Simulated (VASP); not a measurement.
# NaZn15HO16 (a cell with a defect) in VASP: further runs, part 2 of 2

VASP 6.6.1.

**4. Single point, HSE06**

Contents of POSCAR:

```
NaZn15HO16
1.0
    6.5590399500      0.0000000000      0.0000000000
   -3.2795199700      5.6802952200      0.0000000000
    0.0000000000      0.0000000000     10.5865020900
Zn O Na H
15 16 1 1
Direct
    0.1640711560      0.3279796660      0.2520475950
    0.3359808000      0.1674788970      0.0003588290
    0.1518976480      0.3034006530      0.7507406950
    0.3284161190      0.1637453580      0.4901890030
    0.1641264030      0.8351157160      0.2521463360
    0.3326874740      0.6658968090      0.0135300700
    0.1517373300      0.8477705900      0.7505305630
    0.6664527980      0.3327875350      0.2493227060
    0.8313631150      0.1673515530      0.0003352740
    0.6666127680      0.3328931510      0.7464592160
    0.8357106190      0.1640791540      0.4900285900
    0.6711000030      0.8350783140      0.2521888950
    0.8313999910      0.6631972220      0.0003032320
    0.6970139190      0.8481803670      0.7502562910
    0.8356747890      0.6709498240      0.4900583870
    0.3354878980      0.1672076900      0.1839043670
    0.1571472330      0.3138027840      0.4329273930
    0.3335541420      0.1664683470      0.6838499040
    0.1676539360      0.3351973070      0.9370880000
    0.3332641700      0.6661611090      0.1933248380
    0.1571496760      0.8423226650      0.4330347310
    0.3336941310      0.6665533030      0.7274092170
    0.1677103560      0.8315143050      0.9369447640
    0.8320490760      0.1672693680      0.1839079350
    0.6665750770      0.3328906690      0.4363632490
    0.8334357690      0.1668015460      0.6837820410
    0.6664652910      0.3328189170      0.9325565450
    0.8320628800      0.6639337490      0.1838905560
    0.6857164890      0.8425139710      0.4330999990
    0.8332571420      0.6658505350      0.6837446750
    0.6638287590      0.8315018060      0.9367388580
    0.3333082520      0.6660548800      0.5035491080
    0.3352367360      0.6678004320      0.8384532680
```

Contents of INCAR.step1:

```
  PREC = Accurate
  ENCUT = 520
  EDIFF = 1E-5
  ISMEAR = -1
  SIGMA = 0.01
  LREAL = Auto
  LASPH = T
  NELM = 60
  ALGO = Normal
  ISIF = 2
  LWAVE = T
  LCHARG = F
  NBANDS = 164
  GGA = PE
  LUSENCCL = F
```

Contents of INCAR.step2:

```
  PREC = Accurate
  ENCUT = 520
  EDIFF = 1E-6
  ISMEAR = -1
  SIGMA = 0.01
  LREAL = Auto
  LASPH = T
  NELM = 60
  ALGO = Normal
  ISIF = 2
  LWAVE = F
  LCHARG = F
  GGA = PE
  LHFCALC = T
  HFSCREEN = 0.2079
  PRECFOCK = Fast
  NBANDS = 164
  ISTART = 1
  LUSENCCL = F
```

Contents of KPOINTS:

```
regular mesh
0
Gamma
  1 1 1
```

The run is started by

```sh
cat potpaw_PBE.64/Zn/POTCAR potpaw_PBE.64/O/POTCAR potpaw_PBE.64/Na_pv/POTCAR potpaw_PBE.64/H/POTCAR > POTCAR
cp INCAR.step1 INCAR
mpirun -np 1 vasp_gam > vasp.out
cp INCAR.step2 INCAR
mpirun -np 1 vasp_gam > vasp.out
```

It took 2.1 min on 1 × NVIDIA H100 80GB with 1 thread of Intel Xeon Platinum 8481C at 2.70GHz (Sapphire Rapids), shared host; peak memory 1.4 GiB.

It converged, with:

```
Free energy            : -180.7450 eV
Pressure               : 0.7 GPa
Largest force          : 5.181 eV/Å
Band gap on the k mesh : 2.10 eV
```

Forces in eV/Å, atoms in the order of the input:
```
Zn   0.004 -0.008  0.014
Zn   0.039  0.024  0.011
Zn   0.002  0.250 -0.086
Zn   0.023  0.014  0.053
Zn  -0.007  0.006  0.013
Zn   0.002 -0.003  0.344
Zn   0.217 -0.121 -0.084
Zn   0.002  0.002  0.027
Zn  -0.033  0.028  0.012
Zn  -0.002  0.000 -0.053
Zn  -0.016  0.009  0.059
Zn   0.012  0.009  0.014
Zn   0.008 -0.043  0.014
Zn  -0.215 -0.125 -0.083
Zn   0.000 -0.024  0.056
O   -0.011 -0.006 -0.004
O   -0.003  0.054 -0.012
O    0.036  0.019 -0.025
O   -0.001  0.053  0.084
O   -0.005  0.000 -0.038
O    0.048 -0.027 -0.014
O    0.021  0.024  4.735
O    0.044 -0.029  0.082
O    0.006 -0.010 -0.007
O   -0.004 -0.001 -0.004
O   -0.035  0.018 -0.029
O   -0.002 -0.003  0.037
O   -0.002  0.007 -0.006
O   -0.048 -0.028 -0.016
O   -0.002 -0.042 -0.027
O   -0.060 -0.033  0.077
Na  -0.002  0.003  0.037
H   -0.013 -0.017 -5.181
```

Stress tensor (GPa, compression positive):
```
 2.52 -0.01 -0.01
-0.01  2.51 -0.02
-0.01 -0.02 -2.95
```

Levels at points of the mesh, in eV from the valence-band top:
| k point | band 138 | band 139 | band 140 | band 141 | band 142 | band 143 | band 144 | band 145 | band 146 | band 147 |
| --- | --- | --- | --- | --- | --- | --- | --- | --- | --- | --- |
| (0.00, 0.00, 0.00) | -0.69 | -0.69 | -0.33 | 0.00 | 0.00 | 2.10 | 4.77 | 4.89 | 6.13 | 6.44 |

Caveat: the k points lie up to 1.11 Å⁻¹ apart; the PAW data sets were made with another functional, which shifts forces and pressure a little.

**5. Single point, HSE06**

Edit POSCAR of step 4 so:

```diff
@@ -29,3 +29,3 @@
     0.1571496760      0.8423226650      0.4330347310
-    0.3336941310      0.6665533030      0.7274092170
+    0.3336882150      0.6665485270      0.7269896300
     0.1677103560      0.8315143050      0.9369447640
@@ -40,2 +40,2 @@
     0.3333082520      0.6660548800      0.5035491080
-    0.3352367360      0.6678004320      0.8384532680
+    0.3353193730      0.6678673950      0.8453669470
```

Edit INCAR.step1 of step 4 so:

```diff
@@ -7,3 +7,3 @@
   LASPH = T
-  NELM = 60
+  NELM = 80
   ALGO = Normal
@@ -12,4 +12,4 @@
   LCHARG = F
+  GGA = PE
   NBANDS = 164
-  GGA = PE
   LUSENCCL = F
```

Edit INCAR.step2 of step 4 so:

```diff
@@ -7,3 +7,3 @@
   LASPH = T
-  NELM = 60
+  NELM = 80
   ALGO = Normal
@@ -16,4 +16,4 @@
   PRECFOCK = Fast
+  ISTART = 1
   NBANDS = 164
-  ISTART = 1
   LUSENCCL = F
```

KPOINTS is that of step 4.

Potentials or basis: VASP PAW PBE potentials, release 64 (Zn, O, Na_pv, H).

The run is started by

```sh
cat potpaw_PBE.64/Zn/POTCAR potpaw_PBE.64/O/POTCAR potpaw_PBE.64/Na_pv/POTCAR potpaw_PBE.64/H/POTCAR > POTCAR
cp INCAR.step1 INCAR
mpirun -np 1 vasp_gam > vasp.out
cp INCAR.step2 INCAR
mpirun -np 1 vasp_gam > vasp.out
```

OUTCAR:

```text
PREC = Accurate
   ENCUT = 520
   EDIFF = 1E-6
   ISMEAR = -1
   LREAL = Auto
   LASPH = T
   NELM = 80
   ISIF = 2
   GGA = PE
   LHFCALC = T
   HFSCREEN = 0.2079
   PRECFOCK = Fast
   ISTART = 1

 ion  position               nearest neighbor table
   1  0.164  0.328  0.252-  17 1.92  20 2.02  24 2.02  16 2.02
   2  0.336  0.167  0.000-  16 1.94  27 2.01  19 2.02  23 2.02
   3  0.152  0.303  0.751-  26 1.95  18 1.95  19 1.98  22 2.08  14 2.98   7 2.99
   4  0.328  0.164  0.490-  17 1.92  21 1.92  25 2.00  18 2.05
   5  0.164  0.835  0.252-  21 1.92  20 2.02  28 2.02  16 2.02
   6  0.333  0.666  0.014-  33 1.78  20 1.90  19 2.05  23 2.05  31 2.05
   7  0.152  0.848  0.751-  30 1.95  18 1.95  23 1.98  22 2.08  14 2.98   3 2.99
   8  0.666  0.333  0.249-  25 1.98  16 2.00  24 2.00  28 2.00
   9  0.831  0.167  0.000-  24 1.94  27 2.01  31 2.02  19 2.02
  10  0.667  0.333  0.746-  27 1.97  26 2.00  30 2.00  18 2.00
  11  0.836  0.164  0.490-  17 1.92  29 1.92  25 2.00  26 2.05
  12  0.671  0.835  0.252-  29 1.92  20 2.02  28 2.02  24 2.02
[... 257 lines left out ...]
 Fermi energy:         0.5414425240

 k-point     1 :       0.0000    0.0000    0.0000
  band No.  band energies     occupation
      1     -22.9477      2.00000
      2     -22.9132      2.00000
      3     -22.9132      2.00000
      4     -20.3016      2.00000
      5     -19.3569      2.00000
      6     -19.1692      2.00000
[... 146 lines left out ...]
    153       7.6726      0.00000
    154       7.7407      0.00000
 [bands above 154 left out]

------------------------ aborting loop because EDIFF is reached ----------------------------------------

  FORCE on cell =-STRESS in cart. coord.  units (eV):
  Direction    XX          YY          ZZ          XY          YZ          ZX
  --------------------------------------------------------------------------------------
  -------------------------------------------------------------------------------------
  Total        5.9708067      5.9755686     -7.5711689     -0.0176854     -0.0502034     -0.0441241
  in kB       24.2538074     24.2731504    -30.7545831     -0.0718392     -0.2039295     -0.1792352
  external PRESSURE =       5.9241249 kB  Pullay stress =       0.0000000 kB

 VOLUME and BASIS-vectors are now :
 -----------------------------------------------------------------------------
  energy-cutoff  :      520.00
  volume of cell :      394.42
      direct lattice vectors                 reciprocal lattice vectors
     6.559039950  0.000000000  0.000000000     0.152461337  0.088023594 -0.000000000
    -3.279519970  5.680295220  0.000000000     0.000000000  0.176047188  0.000000000
     0.000000000  0.000000000 10.586502090     0.000000000 -0.000000000  0.094459907

 POSITION                                       TOTAL-FORCE (eV/Angst)
 -----------------------------------------------------------------------------------
      0.00053      1.86302      2.66830         0.004294     -0.013980      0.030648
      1.65446      0.95133      0.00380         0.055781      0.034023      0.019831
      0.00129      1.72341      7.94772         0.001875      0.363879     -0.117620
      1.61709      0.93012      5.18939         0.021679      0.013348      0.064362
     -1.66227      4.74370      2.66935        -0.012111      0.009690      0.029053
     -0.00171      3.78249      0.14324        -0.000859     -0.006010      0.522723
[... 25 lines left out ...]
      0.00184      3.78339      5.33082        -0.001729      0.002662      0.046560
      0.00909      3.79368      8.94948        -0.009446     -0.012899     -5.632897
 -----------------------------------------------------------------------------------
    total drift:                               -0.002555      0.002416     -0.018231

  FREE ENERGIE OF THE ION-ELECTRON SYSTEM (eV)
  ---------------------------------------------------
  free  energy   TOTEN  =      -180.3249526622 eV

  energy  without entropy=     -180.3249526622  energy(sigma->0) =     -180.32495266
```

OUTCAR.step1:

```text
PREC = Accurate
   ENCUT = 520
   EDIFF = 1E-5
   ISMEAR = -1
   LREAL = Auto
[... 452 lines left out ...]
     -1.66227      4.74370      2.66935        -0.027549      0.017884     -0.002806
     -0.00171      3.78249      0.14324         0.000367     -0.004466      0.299445
[... 25 lines left out ...]
      0.00184      3.78339      5.33082        -0.001574      0.002621      0.135585
      0.00909      3.79368      8.94948        -0.008893     -0.012035     -4.632679
 -----------------------------------------------------------------------------------
    total drift:                               -0.002810      0.001974     -0.015338

  FREE ENERGIE OF THE ION-ELECTRON SYSTEM (eV)
  ---------------------------------------------------
  free  energy   TOTEN  =      -139.4487406724 eV

  energy  without entropy=     -139.4487402173  energy(sigma->0) =     -139.44874044
```

OSZICAR.step1:

```text
N       E                     dE             d eps       ncg     rms          rms(c)
DAV:   1     0.535534590697E+04    0.53553E+04   -0.13559E+05   328   0.285E+03
DAV:   2     0.123460498711E+04   -0.41207E+04   -0.39804E+04   328   0.823E+02
DAV:   3     0.151716602092E+02   -0.12194E+04   -0.11353E+04   348   0.325E+02
[... 11 lines left out ...]
DAV:  15    -0.139448769149E+03   -0.36570E-04   -0.37975E-03   408   0.364E-01    0.721E-02
DAV:  16    -0.139448740687E+03    0.28462E-04   -0.54393E-04   456   0.143E-01    0.458E-02
DAV:  17    -0.139448739176E+03    0.15114E-05   -0.23011E-04   464   0.969E-02    0.269E-02
DAV:  18    -0.139448739585E+03   -0.40952E-06   -0.10014E-04   392   0.555E-02    0.199E-02
DAV:  19    -0.139448740672E+03   -0.10872E-05   -0.74769E-05   344   0.619E-02
   1 F= -.13944874E+03 E0= -.13944874E+03  d E =-.455071E-06
```

Wall time 2.4 min (1 × NVIDIA H100 80GB with 1 thread of Intel Xeon Platinum 8481C at 2.70GHz (Sapphire Rapids), shared host); peak memory 1.4 GiB.

What came out:

| Quantity | Value |
| --- | --- |
| Free energy | -180.3250 eV |
| Pressure | 0.6 GPa |
| Largest force | 5.633 eV/Å |
| Band gap on the k mesh | 2.07 eV |

Forces on the atoms (eV/Å):
```
Zn   0.004 -0.014  0.031
Zn   0.056  0.034  0.020
Zn   0.002  0.364 -0.118
Zn   0.022  0.013  0.064
Zn  -0.012  0.010  0.029
Zn  -0.001 -0.006  0.523
Zn   0.316 -0.178 -0.115
Zn   0.002  0.002  0.039
Zn  -0.051  0.040  0.022
Zn  -0.002  0.000 -0.074
Zn  -0.015  0.009  0.070
Zn   0.017  0.012  0.031
Zn   0.009 -0.065  0.023
Zn  -0.314 -0.182 -0.116
Zn   0.000 -0.023  0.068
O   -0.011 -0.006 -0.014
O   -0.003  0.052 -0.029
O    0.036  0.019 -0.020
O   -0.001  0.066  0.123
O   -0.005  0.000 -0.081
O    0.046 -0.026 -0.031
O    0.021  0.024  4.975
O    0.057 -0.036  0.121
O    0.006 -0.010 -0.017
O   -0.004 -0.001 -0.014
O   -0.035  0.018 -0.023
O   -0.002 -0.003  0.054
O   -0.002  0.008 -0.017
O   -0.046 -0.027 -0.032
O   -0.002 -0.042 -0.022
O   -0.075 -0.042  0.115
Na  -0.002  0.003  0.047
H   -0.009 -0.013 -5.633
```

Levels at points of the mesh, in eV from the valence-band top:
| k point | band 139 | band 140 | band 141 | band 142 | band 143 | band 144 | band 145 | band 146 |
| --- | --- | --- | --- | --- | --- | --- | --- | --- |
| (0.00, 0.00, 0.00) | -0.71 | -0.34 | 0.00 | 0.00 | 2.07 | 4.70 | 4.81 | 5.86 |

Caveat: the k points lie up to 1.11 Å⁻¹ apart; the PAW data sets were made with another functional, which shifts forces and pressure a little.

**6. Single point, HSE06**

Edit POSCAR of step 5 so:

```diff
@@ -29,3 +29,3 @@
     0.1571496760      0.8423226650      0.4330347310
-    0.3336882150      0.6665485270      0.7269896300
+    0.3336823000      0.6665437500      0.7265700430
     0.1677103560      0.8315143050      0.9369447640
@@ -40,2 +40,2 @@
     0.3333082520      0.6660548800      0.5035491080
-    0.3353193730      0.6678673950      0.8453669470
+    0.3354020100      0.6679343580      0.8522806260
```

Contents of INCAR.step1:

```
PREC = Accurate ; ENCUT = 520
EDIFF = 1E-5 ; ISMEAR = -1
SIGMA = 0.01 ; LREAL = Auto
LASPH = T ; NELM = 100
ALGO = Normal ; ISIF = 2
LWAVE = T ; LCHARG = F
NBANDS = 164 ; GGA = PE
LUSENCCL = F
```

Contents of INCAR.step2:

```
PREC = Accurate ; ENCUT = 520
EDIFF = 1E-6 ; ISMEAR = -1
SIGMA = 0.01 ; LREAL = Auto
LASPH = T ; NELM = 100
ALGO = Normal ; ISIF = 2
LWAVE = F ; LCHARG = F
GGA = PE ; LHFCALC = T
HFSCREEN = 0.2079 ; PRECFOCK = Fast
NBANDS = 164 ; ISTART = 1
LUSENCCL = F
```

Contents of KPOINTS:

```
Automatic mesh
0
Gamma
  1 1 1
```

Potentials or basis: VASP PAW PBE potentials, release 64 (Zn, O, Na_pv, H).

The run is started by

```sh
cat potpaw_PBE.64/Zn/POTCAR potpaw_PBE.64/O/POTCAR potpaw_PBE.64/Na_pv/POTCAR potpaw_PBE.64/H/POTCAR > POTCAR
cp INCAR.step1 INCAR
mpirun -np 1 vasp_gam > vasp.out
cp INCAR.step2 INCAR
mpirun -np 1 vasp_gam > vasp.out
```

OUTCAR:

```text
PREC = Accurate
   ENCUT = 520
   EDIFF = 1E-6
   ISMEAR = -1
   LREAL = Auto
   LASPH = T
   NELM = 100
   ISIF = 2
   GGA = PE
   LHFCALC = T
   HFSCREEN = 0.2079
   PRECFOCK = Fast
   ISTART = 1

 ion  position               nearest neighbor table
   1  0.164  0.328  0.252-  17 1.92  20 2.02  24 2.02  16 2.02
   2  0.336  0.167  0.000-  16 1.94  27 2.01  19 2.02  23 2.02
[... 432 lines left out ...]
  -------------------------------------------------------------------------------------
  Total        5.7389668      5.7542225     -7.4060030     -0.0222441     -0.0567908     -0.0495127
  in kB       23.3120583     23.3740280    -30.0836686     -0.0903569     -0.2306881     -0.2011239
  external PRESSURE =       5.5341392 kB  Pullay stress =       0.0000000 kB

 VOLUME and BASIS-vectors are now :
 -----------------------------------------------------------------------------
  energy-cutoff  :      520.00
  volume of cell :      394.42
      direct lattice vectors                 reciprocal lattice vectors
     6.559039950  0.000000000  0.000000000     0.152461337  0.088023594 -0.000000000
    -3.279519970  5.680295220  0.000000000     0.000000000  0.176047188  0.000000000
     0.000000000  0.000000000 10.586502090     0.000000000 -0.000000000  0.094459907

 POSITION                                       TOTAL-FORCE (eV/Angst)
 -----------------------------------------------------------------------------------
      0.00053      1.86302      2.66830         0.004462     -0.021919      0.049853
      1.65446      0.95133      0.00380         0.075213      0.045936      0.029774
      0.00129      1.72341      7.94772         0.002198      0.488809     -0.153976
      1.61709      0.93012      5.18939         0.020540      0.012677      0.076777
     -1.66227      4.74370      2.66935        -0.018869      0.013788      0.048358
     -0.00171      3.78249      0.14324        -0.003926     -0.009519      0.751701
[... 25 lines left out ...]
      0.00184      3.78339      5.33082        -0.001743      0.002652      0.061793
      0.00941      3.79406      9.02267        -0.003034     -0.005719     -5.784584
 -----------------------------------------------------------------------------------
    total drift:                               -0.003212      0.002419     -0.015130

  FREE ENERGIE OF THE ION-ELECTRON SYSTEM (eV)
  ---------------------------------------------------
  free  energy   TOTEN  =      -179.8839332710 eV

  energy  without entropy=     -179.8839332710  energy(sigma->0) =     -179.88393327
```

OUTCAR.step1:

```text
PREC = Accurate
   ENCUT = 520
   EDIFF = 1E-5
   ISMEAR = -1
   LREAL = Auto
[... 452 lines left out ...]
     -1.66227      4.74370      2.66935        -0.033369      0.021552      0.012465
     -0.00171      3.78249      0.14324        -0.002229     -0.007402      0.477360
[... 25 lines left out ...]
      0.00184      3.78339      5.33082        -0.001668      0.002705      0.149527
      0.00941      3.79406      9.02267        -0.003813     -0.006314     -4.728684
 -----------------------------------------------------------------------------------
    total drift:                               -0.003130      0.002133     -0.013914

  FREE ENERGIE OF THE ION-ELECTRON SYSTEM (eV)
  ---------------------------------------------------
  free  energy   TOTEN  =      -139.0866584432 eV

  energy  without entropy=     -139.0866562007  energy(sigma->0) =     -139.08665732
```

Run time: 2.3 min. Hardware: 1 × NVIDIA H100 80GB with 1 thread of Intel Xeon Platinum 8481C at 2.70GHz (Sapphire Rapids), shared host; peak memory 1.4 GiB.

What came out:

| Item | Value |
| --- | --- |
| Free energy | -179.8839 eV |
| Pressure | 0.6 GPa |
| Largest force | 5.785 eV/Å |
| Band gap on the k mesh | 2.02 eV |

Forces on the atoms (eV/Å):
```
Zn   0.004 -0.022  0.050
Zn   0.075  0.046  0.030
Zn   0.002  0.489 -0.154
Zn   0.021  0.013  0.077
Zn  -0.019  0.014  0.048
Zn  -0.004 -0.010  0.752
Zn   0.425 -0.240 -0.152
Zn   0.002  0.002  0.053
Zn  -0.071  0.053  0.033
Zn  -0.002  0.000 -0.097
Zn  -0.014  0.008  0.083
Zn   0.024  0.016  0.050
Zn   0.010 -0.089  0.034
Zn  -0.424 -0.245 -0.153
Zn   0.000 -0.021  0.080
O   -0.012 -0.006 -0.025
O   -0.003  0.049 -0.048
O    0.036  0.019 -0.014
O   -0.001  0.080  0.167
O   -0.005 -0.001 -0.134
O    0.044 -0.025 -0.050
O    0.020  0.023  4.865
O    0.070 -0.043  0.164
O    0.007 -0.011 -0.028
O   -0.004 -0.001 -0.025
O   -0.035  0.017 -0.017
O   -0.002 -0.003  0.073
O   -0.002  0.009 -0.028
O   -0.044 -0.025 -0.051
O   -0.003 -0.041 -0.016
O   -0.092 -0.051  0.157
Na  -0.002  0.003  0.062
H   -0.003 -0.006 -5.785
```

Stress tensor (GPa, compression positive):
```
 2.33 -0.01 -0.02
-0.01  2.34 -0.02
-0.02 -0.02 -3.01
```

Levels at points of the mesh, in eV from the valence-band top:
```
           k point  band 139  band 140  band 141  band 142  band 143  band 144  band 145  band 146
(0.00, 0.00, 0.00)     -0.73     -0.34      0.00      0.00      2.02      4.48      4.79      5.67
```

Caveat: the k points lie up to 1.11 Å⁻¹ apart; the PAW data sets were made with another functional, which shifts forces and pressure a little.

**7. The runs side by side**

| cell | gap on the mesh (eV) | pressure (GPa) | largest force (eV/Å) |
| --- | --- | --- | --- |
| as given, atomic positions A | 2.18 | 2.9 | 13.71 |
| as given, atomic positions B | 2.13 | 0.8 | 4.34 |
| as given, atomic positions C | 2.10 | 0.7 | 5.18 |
| as given, atomic positions D | 2.07 | 0.6 | 5.63 |
| as given, atomic positions E | 2.02 | 0.6 | 5.78 |

Alike in all rows: task single point; level HSE06; potentials or basis VASP PAW PBE potentials, release 64 (Zn, O, Na_pv, H); no spin polarisation; k mesh 1 × 1 × 1; cutoff (eV) 520; smearing fermi-dirac 0.01 eV.

Caveats: all runs use coarse meshes; the PAW data sets were made with another functional, which shifts forces and pressure a little.

Absolute energies hang on the potentials; compare differences alone.
